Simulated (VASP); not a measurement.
# CdAg (Pm-3m) in VASP: single point with r2SCAN

Aim: the single point of CdAg with r2SCAN.

Everything below comes from runs of VASP 6.6.1. Logs are shortened: lines on timing, memory, paths and dates and some standing lists are left out, and cuts for length are marked.

## Step 1: Starting point

The structure is cubic, space group Pm-3m (No. 221). Conventional cell: a = 3.353 Å, b = 3.353 Å, c = 3.353 Å, α = 90.00°, β = 90.00°, γ = 90.00°. Around Cd (site symmetry m-3m) lie 8 Ag at 2.90 Å. Around Ag (site symmetry m-3m) lie 8 Cd at 2.90 Å.

The cell comes from a database or a generator and needn't be the stable form of this composition.

## Step 2: Single point, r2SCAN

POSCAR reads:

```
CdAg
1.0
    3.3527165000      0.0000000000      0.0000000000
    0.0000000000      3.3527165000      0.0000000000
    0.0000000000      0.0000000000      3.3527165000
Cd Ag
1 1
Direct
    0.5000000000      0.5000000000      0.5000000000
    0.0000000000      0.0000000000      0.0000000000
```

INCAR.step1 reads:

```
PREC = Accurate
ENCUT = 520
ISMEAR = -1
SIGMA = 0.05
LREAL = F
LASPH = T
NELM = 100
NBANDS = 18
GGA = PE
ALGO = Normal
EDIFF = 1E-4
LWAVE = T
LCHARG = F
```

INCAR.step2 reads:

```
PREC = Accurate
ENCUT = 520
EDIFF = 1E-6
ISMEAR = -1
SIGMA = 0.05
LREAL = F
LASPH = T
NELM = 100
ALGO = Normal
ISIF = 2
LWAVE = F
LCHARG = F
METAGGA = R2SCAN
LMIXTAU = T
NBANDS = 18
ISTART = 1
```

KPOINTS reads:

```
Automatic mesh
0
Gamma
  11 11 11
```

Potentials or basis: VASP PAW PBE potentials, release 64 (Cd, Ag).

Launch:

```
$ cat potpaw_PBE.64/Cd/POTCAR potpaw_PBE.64/Ag/POTCAR > POTCAR
$ cp INCAR.step1 INCAR
$ mpirun -np 1 vasp_std > vasp.out
$ cp INCAR.step2 INCAR
$ mpirun -np 1 vasp_std > vasp.out
```

OUTCAR:

```text
PREC = Accurate
   ENCUT = 520
   EDIFF = 1E-6
   ISMEAR = -1
   LREAL = F
   LASPH = T
   NELM = 100
   ISIF = 2
   METAGGA = R2SCAN
   ISTART = 1

 ion  position               nearest neighbor table
   1  0.500  0.500  0.500-   2 2.90   2 2.90   2 2.90   2 2.90   2 2.90   2 2.90   2 2.90   2 2.90

   2  0.000  0.000  0.000-   1 2.90   1 2.90   1 2.90   1 2.90   1 2.90   1 2.90   1 2.90   1 2.90

  LATTYP: Found a simple cubic cell.
 ALAT       =     3.3527165000

  Lattice vectors:

 A1 = (   3.3527165000,   0.0000000000,   0.0000000000)
 A2 = (   0.0000000000,   3.3527165000,   0.0000000000)
 A3 = (   0.0000000000,   0.0000000000,   3.3527165000)

Analysis of symmetry for initial positions (statically):
=====================================================================
 Subroutine PRICEL returns:
 Original cell was already a primitive cell.

 Routine SETGRP: Setting up the symmetry group for a
 simple cubic supercell.

 Subroutine GETGRP returns: Found 48 space group operations
 (whereof 48 operations were pure point group operations)
 out of a pool of 48 trial point group operations.

The static configuration has the point symmetry O_h .

Analysis of symmetry for dynamics (positions and initial velocities):
=====================================================================
 Subroutine PRICEL returns:
 Original cell was already a primitive cell.

 Routine SETGRP: Setting up the symmetry group for a
 simple cubic supercell.

 Subroutine GETGRP returns: Found 48 space group operations
 (whereof 48 operations were pure point group operations)
 out of a pool of 48 trial point group operations.

The dynamic configuration has the point symmetry O_h .

 Subroutine INISYM returns: Found 48 space group operations
 (whereof 48 operations are pure point group operations),
 and found     1 'primitive' translations

----------------------------------------------------------------------------------------

                                     Primitive cell

  volume of cell :      37.6869

  direct lattice vectors                    reciprocal lattice vectors
     3.352716500  0.000000000  0.000000000     0.298265600  0.000000000  0.000000000
     0.000000000  3.352716500  0.000000000     0.000000000  0.298265600  0.000000000
     0.000000000  0.000000000  3.352716500     0.000000000  0.000000000  0.298265600

  length of vectors
     3.352716500  3.352716500  3.352716500     0.298265600  0.298265600  0.298265600

  position of ions in fractional coordinates (direct lattice)
     0.500000000  0.500000000  0.500000000
     0.000000000  0.000000000  0.000000000

  ion indices of the primitive-cell ions
   primitive index   ion index
                 1           1
                 2           2

----------------------------------------------------------------------------------------

 KPOINTS: Automatic mesh

Automatic generation of k-mesh.
 Grid dimensions read from file:
 generate k-points for:   11   11   11

 Generating k-lattice:

  Cartesian coordinates                     Fractional coordinates (reciprocal lattice)
     0.027115055  0.000000000  0.000000000     0.090909091  0.000000000  0.000000000
     0.000000000  0.027115055  0.000000000     0.000000000  0.090909091  0.000000000
     0.000000000  0.000000000  0.027115055     0.000000000  0.000000000  0.090909091

  Length of vectors
     0.027115055  0.027115055  0.027115055

  Shift w.r.t. Gamma in fractional coordinates (k-lattice)
     0.000000000  0.000000000  0.000000000

 Subroutine IBZKPT returns following result:
 ===========================================

 Found     56 irreducible k-points:

 Following reciprocal coordinates:
            Coordinates               Weight
  0.000000  0.000000  0.000000      1.000000
  0.090909  0.000000  0.000000      6.000000
  0.181818  0.000000  0.000000      6.000000
  0.272727  0.000000  0.000000      6.000000
  0.363636  0.000000  0.000000      6.000000
  0.454545  0.000000  0.000000      6.000000
[... 16 lines left out ...]
  0.181818  0.090909  0.090909     24.000000
  0.272727  0.090909  0.090909     24.000000
 [... further k-points ...]
   k-points           NKPTS =     56   k-points in BZ     NKDIM =     56   number of bands    NBANDS=     18
   number of dos      NEDOS =    301   number of ions     NIONS =      2
   total plane-waves  NPLWV =  21952
   dimension x,y,z NGX =    28 NGY =   28 NGZ =   28
   dimension x,y,z NGXF=    56 NGYF=   56 NGZF=   56
   ions per type =               1   1
   NGX,Y,Z   is equivalent  to a cutoff of  13.88, 13.88, 13.88 a.u.
   NGXF,Y,Z  is equivalent  to a cutoff of  27.77, 27.77, 27.77 a.u.
 SYSTEM =  unknown system
   PREC   = accura    normal or accurate (medium, high low for compatibility)
   ISTART =      1    job   : 0-new  1-cont  2-samecut
   ICHARG =      0    charge: 1-file 2-atom 10-const
   ISPIN  =      1    spin polarized calculation?
   LNONCOLLINEAR =      F non collinear calculations
   LSORBIT =      F    spin-orbit coupling
   LASPH  =      T    aspherical Exc in radial PAW
   ENCUT  =  520.0 eV  38.22 Ry    6.18 a.u.   6.23  6.23  6.23*2*pi/ulx,y,z
   NELM   =    100;   NELMIN=  2; NELMDL=  0     # of ELM steps
   EDIFF  = 0.1E-05   stopping-criterion for ELM
   LREAL  =      F    real-space projection
   EDIFFG = 0.1E-04   stopping-criterion for IOM
   NSW    =      0    number of steps for IOM
   IBRION =     -1    ionic relax: 0-MD 1-quasi-New 2-CG
   NFREE  =      0    steps in history (QN), initial steepest desc. (CG)
   ISIF   =      2    stress and relaxation
   ISYM   =      2    0-nonsym 1-usesym 2-fastsym
   POTIM  = 0.5000    time-step for ionic-motion
   TEBEG  =    0.0;   TEEND  =   0.0 temperature during run
   PSTRESS=    0.0 pullay stress
   NELECT =      23.0000    total number of electrons
   NUPDOWN=      -1.0000    fix difference up-down
   EMIN   =  10.00;   EMAX   =-10.00  energy-range for DOS
   EFERMI =   0.00;   METHOD = LEGACY
   ISMEAR =    -1;   SIGMA  =   0.05  broadening in eV -4-tet -1-fermi 0-gaus
   EFERMI_NEDOS =   21; number of points for ismear=-14 and -15
   IALGO  =     38    algorithm
   IMIX   =      4    mixing-type and parameters
     AMIX     =   0.40;   BMIX     =  1.00
     AMIX_MAG =   1.60;   BMIX_MAG =  1.00
  volume/ion in A,a.u.               =      18.84       127.16
  Fermi-wavevector in a.u.,A,eV,Ry     =   1.388632  2.624135 26.236112  1.928300
  Thomas-Fermi vector in A             =   2.512740
   LORBIT       =      0    0 simple, 1 ext, 2 COOP (PROOUT), +10 PAW based schemes
   METAGGA = R2SCAN    functional components
   LHFCALC =     F    Hartree Fock is set to
   AEXX    =    0.0000 exact exchange contribution
   IVDW    =     0    specifies the selected vdW correction
   LEPSILON=     F    determine dielectric tensor
   LRPA    =     F    only Hartree local field effects (RPA)
 non-spin polarized calculation
  energy-cutoff  :      520.00
  volume of cell :       37.69
 maximum number of plane-waves:      1025
 NGX is ok and might be reduce to    28
   NGX = 13   NGY = 13   NGZ = 13

 number of electron      22.9999990 magnetization

 Free energy of the ion-electron system (eV)
  ---------------------------------------------------
  ext. energy  EPLUGINS =         0.00000000
  ---------------------------------------------------
  free energy    TOTEN  =       -41.57934242 eV

  energy without entropy =      -41.57475504  energy(sigma->0) =      -41.57704873

 E-fermi :   5.5593     XC(G=0): -12.5442

 val. band max:        5.5397284713   @ k =   0.3636   0.3636   0.0909
 cond. band min:       5.5923344638   @ k =   0.4545   0.4545   0.2727
 fundamental gap:      0.0526059924
 Fermi energy:         5.5592825890

 k-point     1 :       0.0000    0.0000    0.0000
  band No.  band energies     occupation
      1      -4.2469      2.00000
      2      -4.2469      2.00000
      3      -3.5548      2.00000
      4      -3.5548      2.00000
      5      -3.5548      2.00000
      6      -3.3339      2.00000
[... 10 lines left out ...]
     17      16.5166      0.00000
     18      23.1851      0.00000

 k-point     2 :       0.0909    0.0000    0.0000
  band No.  band energies     occupation
      1      -4.2307      2.00000
      2      -4.2046      2.00000
      3      -3.5652      2.00000
      4      -3.5652      2.00000
      5      -3.5459      2.00000
      6      -3.2026      2.00000
[... 10 lines left out ...]
     17      17.4566      0.00000
     18      22.6056      0.00000

 k-point     3 :       0.1818    0.0000    0.0000
  band No.  band energies     occupation
      1      -4.1866      2.00000
      2      -4.0951      2.00000
      3      -3.5932      2.00000
      4      -3.5932      2.00000
      5      -3.5218      2.00000
      6      -2.8088      2.00000
[... 10 lines left out ...]
     17      19.8648      0.00000
     18      21.4895      0.00000

 k-point     4 :       0.2727    0.0000    0.0000
  band No.  band energies     occupation
      1      -4.1272      2.00000
      2      -3.9573      2.00000
      3      -3.6295      2.00000
      4      -3.6295      2.00000
      5      -3.4898      2.00000
      6      -2.1697      2.00000
[... 375 lines left out ...]
      4      -3.5889      2.00000
      5      -3.5605      2.00000
      6      -2.9216      2.00000
[... 10 lines left out ...]
     17      17.6019      0.00000
     18      21.7615      0.00000

 k-point    23 :       0.1818    0.0909    0.0909
  band No.  band energies     occupation
      1      -4.1211      2.00000
      2      -4.0466      2.00000
      3      -3.6421      2.00000
      4      -3.6195      2.00000
      5      -3.5500      2.00000
      6      -2.5239      2.00000
[... 10 lines left out ...]
     17      20.0150      0.00000
     18      20.2338      0.00000

 k-point    24 :       0.2727    0.0909    0.0909
  band No.  band energies     occupation
      1      -4.0693      2.00000
      2      -3.9056      2.00000
      3      -3.7039      2.00000
      4      -3.6597      2.00000
      5      -3.5313      2.00000
      6      -1.8992      2.00000
[... 10 lines left out ...]
     17      18.7480      0.00000
     18      18.8516      0.00000

 [... further k-points ...]
[... 5 lines left out ...]
  --------------------------------------------------------------------------------------
  -------------------------------------------------------------------------------------
  Total       -0.0610035     -0.0610035     -0.0610035      0.0000000      0.0000000     -0.0000000
  in kB       -2.5934308     -2.5934308     -2.5934308      0.0000000      0.0000000     -0.0000000
  external PRESSURE =      -2.5934308 kB  Pullay stress =       0.0000000 kB

 VOLUME and BASIS-vectors are now :
 -----------------------------------------------------------------------------
  energy-cutoff  :      520.00
  volume of cell :       37.69
      direct lattice vectors                 reciprocal lattice vectors
     3.352716500  0.000000000  0.000000000     0.298265600  0.000000000  0.000000000
     0.000000000  3.352716500  0.000000000     0.000000000  0.298265600  0.000000000
     0.000000000  0.000000000  3.352716500     0.000000000  0.000000000  0.298265600

 POSITION                                       TOTAL-FORCE (eV/Angst)
 -----------------------------------------------------------------------------------
      1.67636      1.67636      1.67636         0.000000      0.000000      0.000000
      0.00000      0.00000      0.00000         0.000000      0.000000      0.000000
 -----------------------------------------------------------------------------------
    total drift:                                0.000000      0.000000      0.000000

  FREE ENERGIE OF THE ION-ELECTRON SYSTEM (eV)
  ---------------------------------------------------
  free  energy   TOTEN  =       -41.5793424175 eV

  energy  without entropy=      -41.5747550392  energy(sigma->0) =      -41.57704873
```

Run time: 97 s. Hardware: 1 thread of Intel Xeon Platinum 8259CL at 2.50GHz (Skylake/Cascade Lake), shared host; peak memory 0.19 GiB.

Results:

```
Free energy            : -41.5793 eV
Pressure               : -0.3 GPa
Band gap on the k mesh : none (metal or under the smearing width)
```

Levels at points of the mesh, in eV from the Fermi level:
| k point | band 8 | band 9 | band 10 | band 11 | band 12 | band 13 | band 14 | band 15 |
| --- | --- | --- | --- | --- | --- | --- | --- | --- |
| (0.00, 0.00, 0.00) | -5.42 | -4.54 | -4.54 | -4.54 | 5.36 | 5.36 | 5.36 | 9.96 |

Caveat: the PAW data sets were made with another functional, which shifts forces and pressure a little.
